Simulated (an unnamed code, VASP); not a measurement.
# TiP (P6_3/mmc): VASP beside the unnamed code, part 2 of 2

Wanted: the spread between two codes on one cell, functional and k mesh. The cell is taken from a series of runs on this material, whose earlier steps may have relaxed, scaled, displaced or heated it; both programs get it as it stands.

VASP 6.6.1 and the unnamed code.

So far: The starting structure; the unnamed code: relaxation of cell and atoms, r2SCAN.

## Step 3: VASP: relaxation of cell and atoms, r2SCAN

Level of this step: r2SCAN; plane waves and PAW (Ti_sv, P) (VASP).

The same cell, functional, mesh and smearing now go to VASP, with its own data sets.

Lines of VASP's logs that name or quote its potential files are left out.

The input, INCAR:

```
SYSTEM = TiP
PREC = Accurate
ENCUT = 550
EDIFF = 1E-07
NELM = 120
ISMEAR = -1
SIGMA = 0.05
LREAL = .FALSE.
ALGO = Normal
METAGGA = R2SCAN
LASPH = .TRUE.
NBANDS = 42
LORBIT = 11
LWAVE = .FALSE.
LCHARG = .FALSE.
ISIF = 3
IBRION = 2
NSW = 80
EDIFFG = -0.005
GGA_COMPAT = .FALSE.
NELMIN = 4
LMIXTAU = .TRUE.
KPAR = 2
```

The input, POSCAR:

```
TiP
1.0
    3.4991440000      0.0000000000      0.0000000000
   -1.7495720000      3.0303470000      0.0000000000
    0.0000000000      0.0000000000     11.6818400000
Ti P
4 4
Direct
    0.3333332783      0.6666665567      0.3834847935
    0.6666667217      0.3333334433      0.8834847935
    0.6666667217      0.3333334433      0.6165152065
    0.3333332783      0.6666665567      0.1165152065
    0.6666667217      0.3333334433      0.2500000000
    0.3333332783      0.6666665567      0.7500000000
    0.0000000000      0.0000000000      0.5000000000
    0.0000000000      0.0000000000      0.0000000000
```

The input, KPOINTS:

```
Automatic mesh
0
Gamma
13 13 4
0 0 0
```

PAW data sets: Ti_sv and P (PBE family, release 64).

The run is started by

```bash
> mpirun -np 2 vasp_std
```

Numbers of over 12 decimals in the logs are rounded to 6 here.

Log:

```text
[banner, memory and clock lines left out]
running    2 mpi-ranks, on    1 nodes
 distrk:  each k-point on    1 cores,    2 groups
 distr:  one band on    1 cores,    1 groups

 POSCAR found type information on POSCAR TiP
 POSCAR found :  2 types and       8 ions
|                                                                             |
|               ----> ADVICE to this user running VASP <----                  |
|                                                                             |
|     You enforced a specific xc type in the INCAR file but a different       |
|     [... a line on the potential file left out ...]
|     I HOPE YOU KNOW WHAT YOU ARE DOING!                                     |
|                                                                             |

 LDA part: xc-table for (None), standard interpolation
 POSCAR, INCAR and KPOINTS ok, starting setup
 FFT: planning ... GRIDC
 FFT: planning ... GRID_SOFT
 FFT: planning ... GRID
 WAVECAR not read
 entering main loop
       N       E                     dE             d eps       ncg     rms          rms(c)
DAV:   1     0.865820730791E+03    0.86582E+03   -0.34908E+04  5292   0.195E+03
DAV:   2     0.155520686824E+02   -0.85027E+03   -0.83265E+03  5292   0.590E+02
DAV:   3    -0.108216145985E+03   -0.12377E+03   -0.12121E+03  8220   0.188E+02
DAV:   4    -0.122419651957E+03   -0.14204E+02   -0.14111E+02  8030   0.575E+01
DAV:   5    -0.123296451685E+03   -0.87680E+00   -0.87512E+00  8128   0.134E+01    0.283E+01
DAV:   6    -0.107516345713E+03    0.15780E+02   -0.74357E+01  6950   0.662E+01    0.974E+00
DAV:   7    -0.101877284828E+03    0.56391E+01   -0.57906E+00  7572   0.146E+01    0.596E+00
DAV:   8    -0.101225922224E+03    0.65136E+00   -0.10300E+00  6700   0.881E+00    0.129E+00
DAV:   9    -0.980303305632E+02    0.31956E+01   -0.18312E+00  5868   0.102E+01    0.990E-01
DAV:  10    -0.980340385046E+02   -0.37079E-02   -0.94067E-02  7564   0.174E+00    0.108E+00
DAV:  11    -0.980417198104E+02   -0.76813E-02   -0.86867E-03  7698   0.564E-01    0.120E+00
DAV:  12    -0.981593294995E+02   -0.11761E+00   -0.53186E-02  6800   0.136E+00    0.104E+00
DAV:  13    -0.980918082473E+02    0.67521E-01   -0.51537E-01  7002   0.300E+00    0.261E+00
DAV:  14    -0.980312170192E+02    0.60591E-01   -0.34877E-01  6736   0.301E+00    0.620E-01
[...]
DAV:  37    -0.982490571764E+02   -0.19477E-05   -0.38113E-07  5110   0.285E-03    0.244E-03
DAV:  38    -0.982490579676E+02   -0.79112E-06   -0.11124E-07  3138   0.243E-03    0.116E-03
DAV:  39    -0.982490583689E+02   -0.40132E-06   -0.48031E-08  3004   0.152E-03    0.426E-04
DAV:  40    -0.982490577486E+02    0.62028E-06   -0.24555E-08  2974   0.111E-03    0.355E-04
DAV:  41    -0.982490586873E+02   -0.93868E-06   -0.21841E-08  2970   0.741E-04    0.226E-04
DAV:  42    -0.982490589313E+02   -0.24401E-06   -0.94962E-09  2964   0.579E-04    0.795E-05
DAV:  43    -0.982490587959E+02    0.13543E-06   -0.38707E-09  2948   0.274E-04    0.791E-05
DAV:  44    -0.982490587341E+02    0.61716E-07   -0.15780E-09  2940   0.229E-04
   1 F= -.98249059E+02 E0= -.98234134E+02  d E =-.982491E+02
[...]
2 F= -.98249109E+02 E0= -.98234185E+02  d E =-.505105E-04
[...]
3 F= -.98249122E+02 E0= -.98234198E+02  d E =-.635730E-04
 curvature:  -0.34 expect dE=-0.130E-04 dE for cont linesearch -0.404E-07
 trial: gam= 0.23692 g(F)=  0.715E-06 g(S)=  0.375E-04 ort =-0.463E-05 (trialstep = 0.939E+00)
 search vector abs. value=  0.461E-04
 bond charge predicted
       N       E                     dE             d eps       ncg     rms          rms(c)
DAV:   1    -0.982491840225E+02   -0.61712E-04   -0.49834E-03  5364   0.716E-01    0.715E-02
DAV:   2    -0.982491500436E+02    0.33979E-04   -0.71850E-04  6474   0.199E-01    0.393E-02
DAV:   3    -0.982491206521E+02    0.29391E-04   -0.86251E-05  7402   0.586E-02    0.119E-02
DAV:   4    -0.982491395941E+02   -0.18942E-04   -0.38215E-05  6882   0.359E-02    0.579E-03
DAV:   5    -0.982491355683E+02    0.40258E-05   -0.45570E-06  6934   0.133E-02    0.400E-03
DAV:   6    -0.982491448091E+02   -0.92408E-05   -0.45049E-06  6626   0.112E-02    0.174E-03
DAV:   7    -0.982491398875E+02    0.49215E-05   -0.10020E-06  5124   0.661E-03    0.745E-04
DAV:   8    -0.982491419003E+02   -0.20128E-05   -0.15438E-07  3930   0.333E-03    0.464E-04
DAV:   9    -0.982491394206E+02    0.24797E-05   -0.75487E-08  3246   0.277E-03    0.440E-04
DAV:  10    -0.982491406137E+02   -0.11930E-05   -0.27934E-08  3046   0.159E-03    0.192E-04
DAV:  11    -0.982491403313E+02    0.28230E-06   -0.90407E-09  2948   0.695E-04    0.104E-04
DAV:  12    -0.982491403053E+02    0.26008E-07   -0.35251E-09  2914   0.379E-04
   4 F= -.98249140E+02 E0= -.98234243E+02  d E =-.179981E-04
 trial-energy change:   -0.000018  1 .order   -0.000019   -0.000035   -0.000003
 step:   1.0517(harm=  1.0292)  dis= 0.00012  next Energy=   -98.249140 (dE=-0.182E-04)
 reached required accuracy - stopping structural energy minimisation
```

Hardware: 2 MPI ranks of Intel Xeon Platinum 8488C (Sapphire Rapids), shared host.

Parts of OUTCAR (step 3):

```text
ion  position               nearest neighbor table
   1  0.333  0.667  0.383-   7 2.44   7 2.44   7 2.44   5 2.55   5 2.55   5 2.55
   2  0.667  0.333  0.883-   8 2.44   8 2.44   8 2.44   6 2.55   6 2.55   6 2.55
   3  0.667  0.333  0.617-   7 2.44   7 2.44   7 2.44   6 2.55   6 2.55   6 2.55
   4  0.333  0.667  0.117-   8 2.44   8 2.44   8 2.44   5 2.55   5 2.55   5 2.55
   5  0.667  0.333  0.250-   1 2.55   4 2.55   1 2.55   4 2.55   1 2.55   4 2.55
   6  0.333  0.667  0.750-   2 2.55   3 2.55   2 2.55   3 2.55   2 2.55   3 2.55
   7  0.000  0.000  0.500-   1 2.44   3 2.44   3 2.44   1 2.44   3 2.44   1 2.44
   8  0.000  0.000  0.000-   4 2.44   2 2.44   4 2.44   2 2.44   2 2.44   4 2.44

  LATTYP: Found a hexagonal cell.
 ALAT       =     3.4991440000
 C/A-ratio  =     3.3384850695

 Subroutine GETGRP returns: Found 24 space group operations
 (whereof 12 operations were pure point group operations)

The static configuration has the point symmetry D_3d.
 The point group associated with its full space group is D_6h.

 Found     63 irreducible k-points:

   k-points           NKPTS =     63   k-points in BZ     NKDIM =     63   number of bands    NBANDS=     42

   dimension x,y,z NGX =    28 NGY =   28 NGZ =   90
   dimension x,y,z NGXF=    56 NGYF=   56 NGZF=  180

   ENCUT  =  550.0 eV  40.42 Ry    6.36 a.u.   6.69  6.69 22.34*2*pi/ulx,y,z

   NELECT =      68.0000    total number of electrons

 k-points in reciprocal lattice and weights: Automatic mesh
   0.00000000  0.00000000  0.00000000       0.001
   0.07692308  0.00000000  0.00000000       0.009
   0.15384615  0.00000000  0.00000000       0.009
   0.23076923  0.00000000  0.00000000       0.009
   0.30769231  0.00000000  0.00000000       0.009
   0.38461538  0.00000000  0.00000000       0.009
   0.46153846  0.00000000  0.00000000       0.009
   0.07692308  0.07692308  0.00000000       0.009
   0.15384615  0.07692308  0.00000000       0.018
[...]
0.38461538  0.23076923  0.50000000       0.009
   0.30769231  0.30769231  0.50000000       0.009

 average (electrostatic) potential at core
       1 -76.6671       2 -76.6671       3 -76.6671       4 -76.6671       5 -82.0497
       6 -82.0497       7 -82.1841       8 -82.1841

 E-fermi :   9.2661

 k-point     1 :       0.0000    0.0000    0.0000
  band No.  band energies     occupation
    ...
     30       8.3608      2.00000
     31       8.9231      1.99790
     32       8.9231      1.99790
     33       9.0012      1.99005
     34       9.0012      1.99005
     35       9.4431      0.05642
     36       9.5701      0.00457
     37       9.5701      0.00457
     38       9.7362      0.00017
     39       9.7362      0.00017
    ...

 k-point     2 :       0.0769    0.0000    0.0000
  band No.  band energies     occupation
    ...
     30       8.1712      2.00000
     31       8.3562      2.00000
     32       8.5826      2.00000
     33       8.6080      2.00000
     34       9.0779      1.95469
     35       9.3258      0.46511
     36       9.5506      0.00674
     37       9.7904      0.00006
     38       9.8151      0.00003
     39      10.2544      0.00000
    ...

 k-point     3 :       0.1538    0.0000    0.0000
  band No.  band energies     occupation
    ...
     31       7.5921      2.00000
     32       8.1598      2.00000
     33       8.3884      2.00000
     34       9.0620      1.96683
     35       9.2925      0.74173
     36       9.5488      0.00699
     37       9.7331      0.00018
     38       9.8372      0.00002
     39      10.4630      0.00000
     40      10.7012      0.00000
    ...

  Total       -0.0072107     -0.0072107     -0.0052397      0.0000000      0.0000000      0.0000000
  in kB       -0.0932100     -0.0932100     -0.0677315      0.0000000      0.0000000      0.0000000
  external PRESSURE =      -0.0847171 kB  Pullay stress =       0.0000000 kB

  energy-cutoff  :      550.00
  volume of cell :      123.94
      direct lattice vectors                 reciprocal lattice vectors
     3.498471085  0.000000000 -0.000000000     0.285839150  0.165029342  0.000000000
    -1.749235542  3.029764239  0.000000000    -0.000000000  0.330058685  0.000000000
    -0.000000000 -0.000000000 11.693396534     0.000000000  0.000000000  0.085518352

 POSITION                                       TOTAL-FORCE (eV/Angst)
 -----------------------------------------------------------------------------------
     -0.00000      2.01984      4.48406         0.000000      0.000000     -0.000984
      1.74924      1.00992     10.33076        -0.000000      0.000000     -0.000984
      1.74924      1.00992      7.20934         0.000000      0.000000      0.000984
     -0.00000      2.01984      1.36264         0.000000     -0.000000      0.000984
      1.74924      1.00992      2.92335        -0.000000     -0.000000     -0.000000
     -0.00000      2.01984      8.77005        -0.000000      0.000000     -0.000000
      3.49847      0.00000      5.84670        -0.000000     -0.000000     -0.000000
      3.49847      0.00000     11.69340        -0.000000     -0.000000     -0.000000
 -----------------------------------------------------------------------------------
    total drift:                               -0.000000      0.000191      0.000309

  FREE ENERGIE OF THE ION-ELECTRON SYSTEM (eV)
  ---------------------------------------------------
  free  energy   TOTEN  =       -98.2491403053 eV

  energy  without entropy=      -98.2193462704  energy(sigma->0) =      -98.23424329

 reached required accuracy - stopping structural energy minimisation

 total charge
# of ion       s       p       d       tot
------------------------------------------
    1        2.165   6.157   1.935  10.258
    2        2.165   6.157   1.935  10.258
    3        2.165   6.157   1.935  10.258
    4        2.165   6.157   1.935  10.258
    5        1.022   1.544   0.000   2.566
    6        1.022   1.544   0.000   2.566
    7        1.027   1.623   0.000   2.650
    8        1.027   1.623   0.000   2.650
--------------------------------------------------
tot         12.758  30.963   7.740  51.462

[... 3 further parts left out ...]
```

CONTCAR:

```
TiP
   1.00000000000000
     3.4984710846202778    0.0000000000000000   -0.0000000000000000
    -1.7492355423101389    3.0297642385302219    0.0000000000000000
    -0.0000000000000000   -0.0000000000000000   11.6933965340259771
  Ti              P
     4     4
Direct
     0.3333332783000031    0.6666665567000010    0.3834695350687569
     0.6666667216999969    0.3333334432999990    0.8834695350687569
     0.6666667216999969    0.3333334432999990    0.6165304649312431
     0.3333332783000031    0.6666665567000010    0.1165304649312432
     0.6666667216999969    0.3333334432999990    0.2500000000000000
     0.3333332783000031    0.6666665567000010    0.7500000000000000
     1.0000000000000000    0.0000000000000000    0.5000000000000000
     1.0000000000000000    0.0000000000000000    1.0000000000000000
```

The run keeps the 24 symmetry operations of its start, so it cannot find a distortion of lower symmetry.

## Step 4: Side by side

Known differences besides the potentials themselves: VASP keeps PBE cores, the unnamed code makes them for the functional; the cutoff is 500 eV in the unnamed code and 550 eV in VASP; the unnamed code adds a Pulay correction to the stress that steers its cell, VASP none; in our runs with r2SCAN, forces from VASP's data set Ti_sv part from the unnamed code's all-electron ones, so neither program is the reference here. Total energies have different zeros and are not compared.

Both answers:

```
                                         quantity  unnamed   VASP  difference
                                      volume (Å³)  123.82  123.94     -0.10 %
edge a after relaxation, in the typed setting (Å)   3.498   3.498     -0.03 %
edge c after relaxation, in the typed setting (Å)  11.687  11.693     -0.05 %
```

## Step 5: Results

```json
{"difference in volume (relaxation of cell and atoms, r2SCAN)": "-0.10 %"}
```

In words: The difference in volume is -0.10 % (relaxation of cell and atoms, r2SCAN), within the 1.2 % picked in this series as the mark of a large difference, as far as the stopping tolerances let one tell. How closely two codes agree says nothing of how well the functional describes the real material.

[Lines on the potential files, build, host, timing and source positions are cut from VASP's logs without a mark.]

[Logs are printed without paths, hosts, clocks, repeated set-up lines and the standing remarks that a program may print on its own settings, such as how far it seeks lower states.]

[Hosts, paths, dates, database ids (printed as entryN), source tags and the programs' standing remarks are cut or masked in the printed files.]

[VASP runs that did not converge can be left out without a line of their own.]
